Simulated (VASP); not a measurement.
CsMgF3:

```
Cs Mg F
1.0
     4.25231    0.00000    0.00000
     0.00000    4.25231    0.00000
     0.00000    0.00000    4.25231
Cs Mg F
1 1 3
Direct
  0.00000 0.00000 0.00000
  0.50000 0.50000 0.50000
  0.50000 0.50000 0.00000
  0.50000 0.00000 0.50000
  0.00000 0.50000 0.50000
```

The cell comes from a database or a generator and needn't be the stable form of this composition.

```yaml
Program: VASP 6.6.1
Task: relaxation of cell and atoms
Functional: r2SCAN
Dispersion: D3(BJ)
Potentials_or_basis: VASP PAW PBE potentials, release 64 (Cs_sv, Mg, F)
Cutoff: 600 eV
k_mesh: 6 × 6 × 6
Occupations: gaussian, width 0.05 eV
Spin: no spin polarisation
```

At the start: pressure -4.1 GPa; volume 15.38 Å³/atom.

Question: Where does the relaxation end?

Answer: Over 3 steps the energy falls by 12.3 meV/atom and the volume is 14.47 Å³/atom (-5.9 %); space group Pm-3m (No. 221, to 0.05 Å).

The path:
| step | energy change (eV) | largest force (eV/Å) | pressure (GPa) | volume (Å³) |
| --- | --- | --- | --- | --- |
| 1 | 0.0000 | 0.0000 | -4.06 | 76.89 |
| 2 | -0.0612 | 0.0000 | -0.34 | 72.64 |
| 3 | -0.0615 | 0.0000 | 0.00 | 72.33 |

Final structure:
```yaml
crystal:
  lattice:
    - [4.16643, 0.00000, 0.00000]
    - [0.00000, 4.16643, 0.00000]
    - [0.00000, 0.00000, 4.16643]
  atoms:
    - { symbol: Cs, position: [0.00000, 0.00000, 0.00000] }
    - { symbol: Mg, position: [0.50000, 0.50000, 0.50000] }
    - { symbol: F, position: [0.50000, 0.50000, 0.00000] }
    - { symbol: F, position: [0.50000, 0.00000, 0.50000] }
    - { symbol: F, position: [0.00000, 0.50000, 0.50000] }
```

Caveat: the PAW data sets were made with another functional, which shifts forces and pressure a little.

Time and hardware: the r2SCAN+D3(BJ) cell relaxation behind this (5 atoms in its input) took 2.9 min of wall time on one MPI rank of Intel Xeon 6975P-C (Granite Rapids). Command: `mpirun -np 1 vasp_std > vasp.out`. The host was shared with other jobs.
